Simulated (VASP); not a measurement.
# CeO2 (Fm-3m) in VASP: phonons with LDA+U

Aim: the phonons of CeO2 with LDA+U.

All numbers are computed with VASP 6.6.1; they aren't measurements. Logs are shortened: lines on timing, memory, paths and dates and some standing lists are left out, and cuts for length are marked.

## (1) The cell of the first run

The structure is cubic, space group Fm-3m (No. 225). Conventional cell: a = 5.371 Å, b = 5.371 Å, c = 5.371 Å, α = 90.00°, β = 90.00°, γ = 90.00°. Within 3.1 Å of Ce (site symmetry m-3m) lie 8 O at 2.33 Å. Within 3.1 Å of O (site symmetry -43m) lie 4 Ce at 2.33 Å and 6 O at 2.69 Å.

## (2) Phonons, LDA+U

File INCAR:

```
SYSTEM = CeO2
PREC = Accurate ; ENCUT = 520
EDIFF = 1E-8 ; ISMEAR = 0
SIGMA = 0.01 ; LREAL = .FALSE.
LASPH = .TRUE. ; NELM = 150
ALGO = Normal ; ISIF = 2
LWAVE = .FALSE. ; LCHARG = .FALSE.
LMAXMIX = 6 ; LDAU = .TRUE.
LDAUTYPE = 2 ; LDAUL = 3 -1
LDAUU = 5 0 ; LDAUJ = 0 0
LDAUPRINT = 1 ; GGA = CA
IBRION = 6 ; NFREE = 2
POTIM = 0.015 ; NSW = 1
```

File KPOINTS:

```
Automatic mesh
0
G
  8 8 8
  0 0 0
```

File POSCAR:

```
CeO2
1.0
    0.0000000000      2.6855969849      2.6855969849
    2.6855969849      0.0000000000      2.6855969849
    2.6855969849      2.6855969849      0.0000000000
Ce O
1 2
Direct
    0.0000000000      0.0000000000      0.0000000000
    0.2500000000      0.2500000000      0.2500000000
    0.7500000000      0.7500000000      0.7500000000
```

Potentials or basis: VASP PAW LDA potentials, release 64 (Ce, O).

On the command line:

```sh
$ cat potpaw_LDA.64/Ce/POTCAR potpaw_LDA.64/O/POTCAR > POTCAR
$ mpirun -np 1 vasp_std > vasp.out
```

OUTCAR:

```text
SYSTEM = CeO2
   PREC = Accurate
   ENCUT = 520
   EDIFF = 1E-8
   ISMEAR = 0
   LREAL = .FALSE.
   LASPH = .TRUE.
   NELM = 150
   ISIF = 2
   GGA = CA
   IBRION = 6
   NFREE = 2
   POTIM = 0.015
   NSW = 1

 ion  position               nearest neighbor table
   1  0.000  0.000  0.000-   3 2.33   3 2.33   3 2.33   2 2.33   3 2.33   2 2.33   2 2.33   2 2.33

   2  0.250  0.250  0.250-   1 2.33   1 2.33   1 2.33   1 2.33
   3  0.750  0.750  0.750-   1 2.33   1 2.33   1 2.33   1 2.33

  LATTYP: Found a face centered cubic cell.
 ALAT       =     5.3711939698

  Lattice vectors:

 A1 = (   0.0000000000,   2.6855969849,   2.6855969849)
 A2 = (   2.6855969849,   0.0000000000,   2.6855969849)
 A3 = (   2.6855969849,   2.6855969849,   0.0000000000)

Analysis of symmetry for initial positions (statically):
=====================================================================
 Subroutine PRICEL returns:
 Original cell was already a primitive cell.

 Routine SETGRP: Setting up the symmetry group for a
 face centered cubic supercell.

 Subroutine GETGRP returns: Found 48 space group operations
 (whereof 48 operations were pure point group operations)
 out of a pool of 48 trial point group operations.

The static configuration has the point symmetry O_h .

Analysis of symmetry for dynamics (positions and initial velocities):
=====================================================================
 Subroutine PRICEL returns:
 Original cell was already a primitive cell.

 Routine SETGRP: Setting up the symmetry group for a
 face centered cubic supercell.

 Subroutine GETGRP returns: Found 48 space group operations
 (whereof 48 operations were pure point group operations)
 out of a pool of 48 trial point group operations.

The dynamic configuration has the point symmetry O_h .

 Subroutine INISYM returns: Found 48 space group operations
 (whereof 48 operations are pure point group operations),
 and found     1 'primitive' translations

[... 333 lines left out ...]
  o =  0.1467  v =  0.0000 -0.9998  0.0000  0.0000 -0.0116  0.0000  0.0150  0.0000  0.0000  0.0000  0.0000  0.0000  0.0000  0.0000      0.0000  0.0000  0.0000  0.0000  0.0000  0.0000  0.0000  0.0000  0.0000  0.0000  0.0000  0.0000  0.0000  0.0000
  o =  0.1467  v =  0.0000  0.0000  0.0000  0.0000  0.0000  0.0000  0.0000  0.0000 -0.9998  0.0000  0.0000 -0.0116  0.0000  0.0150      0.0000  0.0000  0.0000  0.0000  0.0000  0.0000  0.0000  0.0000  0.0000  0.0000  0.0000  0.0000  0.0000  0.0000

--------------------------------------- Ionic step        5  -------------------------------------------

 number of electron      24.0000004 magnetization

 Free energy of the ion-electron system (eV)
  ---------------------------------------------------
  ext. energy  EPLUGINS =         0.00000000
  ---------------------------------------------------
  free energy    TOTEN  =       -26.82254344 eV

  energy without entropy =      -26.82254344  energy(sigma->0) =      -26.82254344

 E-fermi :   5.7054     XC(G=0): -11.9497

 val. band max:        5.5500258079   @ k =   0.0000  -0.2500   0.2500
 cond. band min:       7.9271503778   @ k =   0.5000   0.0000   0.0000
 fundamental gap:      2.3771245698
 Fermi energy:         5.7054216201

 k-point     1 :       0.0000    0.0000    0.0000
  band No.  band energies     occupation
      1     -27.6409      2.00000
      2     -10.6627      2.00000
      3      -9.7043      2.00000
      4      -9.7001      2.00000
      5      -9.6911      2.00000
      6      -9.5175      2.00000
[... 433 lines left out ...]
      3     -12.0204      2.00000
      4     -10.0991      2.00000
      5      -8.2935      2.00000
      6      -7.0893      2.00000
[... 8 lines left out ...]
     15       8.3488      0.00000
     16       8.4631      0.00000

 [... further k-points ...]

------------------------ aborting loop because EDIFF is reached ----------------------------------------

  FORCE on cell =-STRESS in cart. coord.  units (eV):
  Direction    XX          YY          ZZ          XY          YZ          ZX
  --------------------------------------------------------------------------------------
  -------------------------------------------------------------------------------------
  Total        1.0991295      1.0961020      1.0961020      0.0000000      0.0670421      0.0000000
  in kB       45.4576439     45.3324343     45.3324343      0.0000000      2.7727179      0.0000000
  external PRESSURE =      45.3741708 kB  Pullay stress =       0.0000000 kB
[... 18 lines left out ...]
  FREE ENERGIE OF THE ION-ELECTRON SYSTEM (eV)
  ---------------------------------------------------
  free  energy   TOTEN  =       -26.8225434358 eV

  energy  without entropy=      -26.8225434358  energy(sigma->0) =      -26.82254344

 INTERNAL STRAIN TENSORS FROM DISPLACED ATOMS
 ============================================

 INTERNAL STRAIN TENSOR FOR ION    1 for displacements in x,y,z  (eV/Angst):
          X           Y           Z          XY          YZ          ZX
  --------------------------------------------------------------------------------
  x     0.00000     0.00000     0.00000     0.00000     0.00000     0.00000
  y     0.00000     0.00000     0.00000     0.00000     0.00000     0.00000
  z     0.00000     0.00000     0.00000     0.00000     0.00000     0.00000

 INTERNAL STRAIN TENSOR FOR ION    3 for displacements in x,y,z  (eV/Angst):
          X           Y           Z          XY          YZ          ZX
  --------------------------------------------------------------------------------
  x     0.00000     0.00000     0.00000     0.00000     4.48458     0.00000
  y     0.00000     0.00000     0.00000     0.00000     0.00000     4.48458
  z     0.00000     0.00000     0.00000     4.48458     0.00000     0.00000

 Eigenvectors and eigenvalues of the dynamical matrix
 ----------------------------------------------------

   1 f  =   14.177498 THz    89.079846 2PiTHz  472.910424 cm-1    58.633393 meV
             X         Y         Z           dx          dy          dz
      0.000000  0.000000  0.000000    -0.000000   -0.000000    0.000000
      1.342798  1.342798  1.342798    -0.144261   -0.692235   -0.000000
      4.028395  4.028395  4.028395     0.144261    0.692235    0.000000
[... 43 lines left out ...]
   9 f/i=    0.004805 THz     0.030192 2PiTHz    0.160285 cm-1     0.019873 meV
             X         Y         Z           dx          dy          dz
      0.000000  0.000000  0.000000     0.072418    0.047818   -0.898292
      1.342798  1.342798  1.342798     0.024441    0.016138   -0.303171
      4.028395  4.028395  4.028395     0.024441    0.016138   -0.303171

 ELASTIC MODULI CONTR FROM IONIC RELAXATION (kBar)
 Direction    XX          YY          ZZ          XY          YZ          ZX
 --------------------------------------------------------------------------------
 XX          -0.0000     -0.0000     -0.0000     -0.0000     -0.0000     -0.0000
 YY          -0.0000     -0.0000     -0.0000     -0.0000     -0.0000     -0.0000
 ZZ          -0.0000     -0.0000     -0.0000     -0.0000     -0.0000     -0.0000
 XY          -0.0000     -0.0000     -0.0000   -126.4194      0.0000     -0.0000
 YZ          -0.0000     -0.0000     -0.0000      0.0000   -126.4194     -0.0000
 ZX          -0.0000     -0.0000     -0.0000     -0.0000     -0.0000   -126.4194
 --------------------------------------------------------------------------------
```

Wall time 4 min (1 thread of AMD EPYC 7R43 (Zen 3), shared host); peak memory 0.18 GiB.

What came out:

| Item | Value |
| --- | --- |
| Highest phonon frequency at Γ, LO-TO splitting left out | 473 cm⁻¹ |

Phonon frequencies in cm⁻¹ (negative: imaginary):
| q point | frequencies |
| --- | --- |
| (0.000, 0.000, 0.000) | 0 0 0 327 327 327 473 473 473 |

Eigenvalues of the final occupation matrices:
```
    site  spin  trace                         eigenvalues
site 1 f     1   0.38  0.03 0.03 0.03 0.05 0.05 0.05 0.15
site 1 f     2   0.38  0.03 0.03 0.03 0.05 0.05 0.05 0.15
```

Caveat: the cell stands under pressure or tension, which shifts response properties; spin-orbit coupling is left out, which moves the levels of the heavy elements; the run has no spin polarisation. Spin polarisation is off, so any magnetic state and its effect on volume and gap are missing.
